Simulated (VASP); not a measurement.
# RbAsO3 (Pm-3m) in VASP: further runs, part 2 of 2

VASP 6.6.1. Earlier steps stand in the parts before.

### Step 5. Single point, PBEsol

This run uses another cell than the first one, of 10.83 Å³/atom.

File INCAR:

```
SYSTEM = RbAsO3
  PREC = Accurate
  ENCUT = 520
  EDIFF = 1E-7
  ISMEAR = -1
  SIGMA = 0.05
  LREAL = .FALSE.
  LASPH = .TRUE.
  NELM = 100
  ALGO = Normal
  ISIF = 2
  LWAVE = .FALSE.
  LCHARG = .TRUE.
  GGA = PS
  LELF = .TRUE.
  LVHAR = .TRUE.
  NBANDS = 24
```

File KPOINTS:

```
regular mesh
0
G
  6 6 6
  0 0 0
```

File POSCAR:

```
RbAsO3
1.0
    3.7836402191      0.0000000000      0.0000000000
    0.0000000000      3.7836402191      0.0000000000
    0.0000000000      0.0000000000      3.7836402191
Rb As O
1 1 3
Direct
    0.0000000000      0.0000000000      0.0000000000
    0.5000000000      0.5000000000      0.5000000000
    0.5000000000      0.5000000000      0.0000000000
    0.5000000000      0.0000000000      0.5000000000
    0.0000000000      0.5000000000      0.5000000000
```

Potentials or basis: VASP PAW PBE potentials, release 64 (Rb_sv, As, O).

Run with:

```
$ cat potpaw_PBE.64/Rb_sv/POTCAR potpaw_PBE.64/As/POTCAR potpaw_PBE.64/O/POTCAR > POTCAR
$ mpirun -np 1 vasp_std > vasp.out
```

OUTCAR:

```text
SYSTEM = RbAsO3
   PREC = Accurate
   ENCUT = 520
   EDIFF = 1E-7
   ISMEAR = -1
   LREAL = .FALSE.
   LASPH = .TRUE.
   NELM = 100
   ISIF = 2
   GGA = PS

 ion  position               nearest neighbor table
   1  0.000  0.000  0.000-   3 2.68   4 2.68   5 2.68   4 2.68   5 2.68   3 2.68   5 2.68   5 2.68
                             3 2.68   4 2.68   4 2.68   3 2.68   2 3.28   2 3.28   2 3.28   2 3.28
   2  0.500  0.500  0.500-   3 1.89   4 1.89   5 1.89   3 1.89   4 1.89   5 1.89   1 3.28   1 3.28
                             1 3.28   1 3.28   1 3.28   1 3.28   1 3.28   1 3.28
   3  0.500  0.500  0.000-   2 1.89   2 1.89   1 2.68   1 2.68   1 2.68   1 2.68
   4  0.500  0.000  0.500-   2 1.89   2 1.89   1 2.68   1 2.68   1 2.68   1 2.68
   5  0.000  0.500  0.500-   2 1.89   2 1.89   1 2.68   1 2.68   1 2.68   1 2.68

  LATTYP: Found a simple cubic cell.
 ALAT       =     3.7836402191

  Lattice vectors:

 A1 = (   3.7836402191,   0.0000000000,   0.0000000000)
 A2 = (   0.0000000000,   3.7836402191,   0.0000000000)
 A3 = (   0.0000000000,   0.0000000000,   3.7836402191)

Analysis of symmetry for initial positions (statically):
=====================================================================
 Subroutine PRICEL returns:
 Original cell was already a primitive cell.

 Routine SETGRP: Setting up the symmetry group for a
 simple cubic supercell.

 Subroutine GETGRP returns: Found 48 space group operations
 (whereof 48 operations were pure point group operations)
 out of a pool of 48 trial point group operations.

The static configuration has the point symmetry O_h .

Analysis of symmetry for dynamics (positions and initial velocities):
=====================================================================
 Subroutine PRICEL returns:
 Original cell was already a primitive cell.

 Routine SETGRP: Setting up the symmetry group for a
 simple cubic supercell.

 Subroutine GETGRP returns: Found 48 space group operations
 (whereof 48 operations were pure point group operations)
[... 123 lines left out ...]
     AMIX_MAG =   1.60;   BMIX_MAG =  1.00
  volume/ion in A,a.u.               =      10.83        73.11
  Fermi-wavevector in a.u.,A,eV,Ry     =   1.373668  2.595855 25.673686  1.886963
  Thomas-Fermi vector in A             =   2.499164
   LORBIT       =      0    0 simple, 1 ext, 2 COOP (PROOUT), +10 PAW based schemes
   GGA     = PS    functional components
   LHFCALC =     F    Hartree Fock is set to
   AEXX    =    0.0000 exact exchange contribution
   IVDW    =     0    specifies the selected vdW correction
   LEPSILON=     F    determine dielectric tensor
   LRPA    =     F    only Hartree local field effects (RPA)
 non-spin polarized calculation
  energy-cutoff  :      520.00
  volume of cell :       54.17
 maximum number of plane-waves:      1478
   NGX = 15   NGY = 15   NGZ = 15

 number of electron      31.9999979 magnetization

 Free energy of the ion-electron system (eV)
  ---------------------------------------------------
  ext. energy  EPLUGINS =         0.00000000
  ---------------------------------------------------
  free energy    TOTEN  =       -27.01693928 eV

  energy without entropy =      -27.00433965  energy(sigma->0) =      -27.01063946

 E-fermi :   3.5072     XC(G=0): -11.8622

 val. band max:        3.4433667541   @ k =   0.5000   0.3333   0.3333
 cond. band min:       3.5530370215   @ k =   0.1667   0.1667   0.1667
 fundamental gap:      0.1096702674
 Fermi energy:         3.5072251370

 k-point     1 :       0.0000    0.0000    0.0000
  band No.  band energies     occupation
      1     -19.7505      2.00000
      2     -16.1516      2.00000
      3     -12.8665      2.00000
      4     -12.8665      2.00000
      5      -5.0947      2.00000
      6      -5.0947      2.00000
[... 529 lines left out ...]
     23      15.5472      0.00000
     24      17.5647      0.00000

------------------------ aborting loop because EDIFF is reached ----------------------------------------

  FORCE on cell =-STRESS in cart. coord.  units (eV):
  Direction    XX          YY          ZZ          XY          YZ          ZX
  --------------------------------------------------------------------------------------
  -------------------------------------------------------------------------------------
  Total        3.7767722      3.7767722      3.7767722     -0.0000000      0.0000000     -0.0000000
  in kB      111.7125261    111.7125261    111.7125261     -0.0000000      0.0000000     -0.0000000
  external PRESSURE =     111.7125261 kB  Pullay stress =       0.0000000 kB

 VOLUME and BASIS-vectors are now :
 -----------------------------------------------------------------------------
  energy-cutoff  :      520.00
  volume of cell :       54.17
      direct lattice vectors                 reciprocal lattice vectors
     3.783640219  0.000000000  0.000000000     0.264295742  0.000000000  0.000000000
     0.000000000  3.783640219  0.000000000     0.000000000  0.264295742  0.000000000
     0.000000000  0.000000000  3.783640219     0.000000000  0.000000000  0.264295742

 POSITION                                       TOTAL-FORCE (eV/Angst)
 -----------------------------------------------------------------------------------
      0.00000      0.00000      0.00000         0.000000      0.000000      0.000000
      1.89182      1.89182      1.89182         0.000000      0.000000      0.000000
      1.89182      1.89182      0.00000         0.000000      0.000000      0.000000
      1.89182      0.00000      1.89182         0.000000      0.000000      0.000000
      0.00000      1.89182      1.89182         0.000000      0.000000      0.000000
 -----------------------------------------------------------------------------------
    total drift:                                0.000000      0.000000      0.000000

  FREE ENERGIE OF THE ION-ELECTRON SYSTEM (eV)
  ---------------------------------------------------
  free  energy   TOTEN  =       -27.0169392762 eV

  energy  without entropy=      -27.0043396528  energy(sigma->0) =      -27.01063946
```

OSZICAR:

```text
N       E                     dE             d eps       ncg     rms          rms(c)
DAV:   1     0.160200695932E+03    0.16020E+03   -0.17354E+04   960   0.131E+03
DAV:   2    -0.229493902496E+02   -0.18315E+03   -0.17495E+03  1304   0.275E+02
DAV:   3    -0.313004549739E+02   -0.83511E+01   -0.83002E+01  1288   0.550E+01
DAV:   4    -0.314614571957E+02   -0.16100E+00   -0.16096E+00  1280   0.691E+00
DAV:   5    -0.314627328045E+02   -0.12756E-02   -0.12756E-02  1264   0.541E-01    0.161E+01
DAV:   6    -0.271382696687E+02    0.43245E+01   -0.10855E+01  1056   0.240E+01    0.961E+00
DAV:   7    -0.270672391288E+02    0.71031E-01   -0.74755E-01  1240   0.555E+00    0.512E+00
DAV:   8    -0.270209318142E+02    0.46307E-01   -0.18495E-01  1192   0.319E+00    0.570E-01
DAV:   9    -0.270173716395E+02    0.35602E-02   -0.16111E-02  1168   0.923E-01    0.260E-01
DAV:  10    -0.270169641549E+02    0.40748E-03   -0.23349E-03  1152   0.345E-01    0.680E-02
DAV:  11    -0.270169397175E+02    0.24437E-04   -0.35413E-04  1240   0.124E-01    0.294E-02
DAV:  12    -0.270169399057E+02   -0.18828E-06   -0.19904E-05  1168   0.288E-02    0.141E-02
DAV:  13    -0.270169396636E+02    0.24214E-06   -0.51452E-06  1312   0.162E-02    0.522E-03
DAV:  14    -0.270169392492E+02    0.41435E-06   -0.71346E-07  1192   0.523E-03    0.757E-04
DAV:  15    -0.270169392762E+02   -0.26965E-07   -0.44472E-08   664   0.142E-03
   1 F= -.27016939E+02 E0= -.27010639E+02  d E =-.125996E-01
```

It took 11 s on 1 thread of Intel Xeon 6975P-C (Granite Rapids), shared host; peak memory 0.16 GiB.

Results:

```
Free energy            : -27.0169 eV
Pressure               : 11.2 GPa
Band gap on the k mesh : zero (bands 16 and 17 overlap by 0.45 eV)
```

Levels at points of the mesh, in eV from the Fermi level:
```
           k point  band 12  band 13  band 14  band 15  band 16  band 17  band 18  band 19  band 20  band 21
(0.00, 0.00, 0.00)    -1.13    -1.13    -1.13    -0.30    -0.30    -0.30     8.26     8.26     9.88     9.88
(0.50, 0.00, 0.00)    -1.80    -1.26    -1.26    -1.18    -1.18     2.37     7.68    10.33    10.87    11.19
(0.50, 0.50, 0.00)    -2.13    -2.13    -1.10    -1.10     0.09     4.95     6.42     6.42    10.45    11.54
(0.50, 0.50, 0.50)    -1.48    -1.48     0.15     0.15     0.15     4.88     4.88     4.88     7.38    12.04
```

Caveat: the cell stands under pressure; the PAW data sets were made with another functional, which shifts forces and pressure a little.

### Step 6. Single point, PBEsol

This run uses another cell than the first one, of 11.59 Å³/atom.

File INCAR:

```
PREC = Accurate
ENCUT = 520
EDIFF = 1E-6
ISMEAR = -1
SIGMA = 0.05
LREAL = False
LASPH = True
NELM = 80
ALGO = Normal
ISIF = 2
LWAVE = False
LCHARG = False
GGA = PS
NBANDS = 24
```

File KPOINTS:

```
Automatic mesh
0
Gamma
  6 6 6
```

POSCAR, as its differences from that of step 5:

```diff
@@ -2,5 +2,5 @@
 1.0
-    3.7836402191      0.0000000000      0.0000000000
-    0.0000000000      3.7836402191      0.0000000000
-    0.0000000000      0.0000000000      3.7836402191
+    3.8699692110      0.0000000000      0.0000000000
+    0.0000000000      3.8699692110      0.0000000000
+    0.0000000000      0.0000000000      3.8699692110
 Rb As O
```

Potentials or basis: VASP PAW PBE potentials, release 64 (Rb_sv, As, O).

Run with:

```
$ cat potpaw_PBE.64/Rb_sv/POTCAR potpaw_PBE.64/As/POTCAR potpaw_PBE.64/O/POTCAR > POTCAR
$ mpirun -np 1 vasp_std > vasp.out
```

It took 11 s on 1 thread of Intel Xeon 6975P-C (Granite Rapids), shared host; peak memory 0.18 GiB.

The run converged. Its results:

```yaml
Free_energy: -27.1596 eV
Pressure: 0.7 GPa
Band_gap_on_the_k_mesh: zero (bands 16 and 17 overlap by 0.54 eV)
```

Levels at points of the mesh, in eV from the Fermi level:
```
           k point  band 13  band 14  band 15  band 16  band 17  band 18  band 19  band 20
(0.00, 0.00, 0.00)    -0.98    -0.98    -0.32    -0.32    -0.32     8.29     8.29     9.37
(0.50, 0.00, 0.00)    -1.10    -1.10    -1.10    -1.10     1.82     6.98    10.18    10.54
(0.50, 0.50, 0.00)    -1.88    -1.10    -1.10     0.12     4.21     5.84     5.84     9.84
(0.50, 0.50, 0.50)    -1.54     0.17     0.17     0.17     4.42     4.42     4.42     6.44
```

Caveat: the PAW data sets were made with another functional, which shifts forces and pressure a little.

### Step 7. Overview

```csv
cell,gap on the mesh (eV),pressure (GPa)
"a = 3.619 Å, 5 atoms",none,42.6
"a = 3.661 Å, 5 atoms",none,32.1
"a = 3.715 Å, 5 atoms",none,21.6
"a = 3.784 Å, 5 atoms",none,11.2
"a = 3.870 Å, 5 atoms",none,0.7
```

Alike in all rows: task single point; level PBEsol; potentials or basis VASP PAW PBE potentials, release 64 (Rb_sv, As, O); no spin polarisation; k mesh 6 × 6 × 6; cutoff (eV) 520; smearing fermi-dirac 0.05 eV.

Caveats: the PAW data sets were made with another functional, which shifts forces and pressure a little; the cell stands under pressure (at least some runs).

Absolute energies hang on the potentials; compare differences alone.
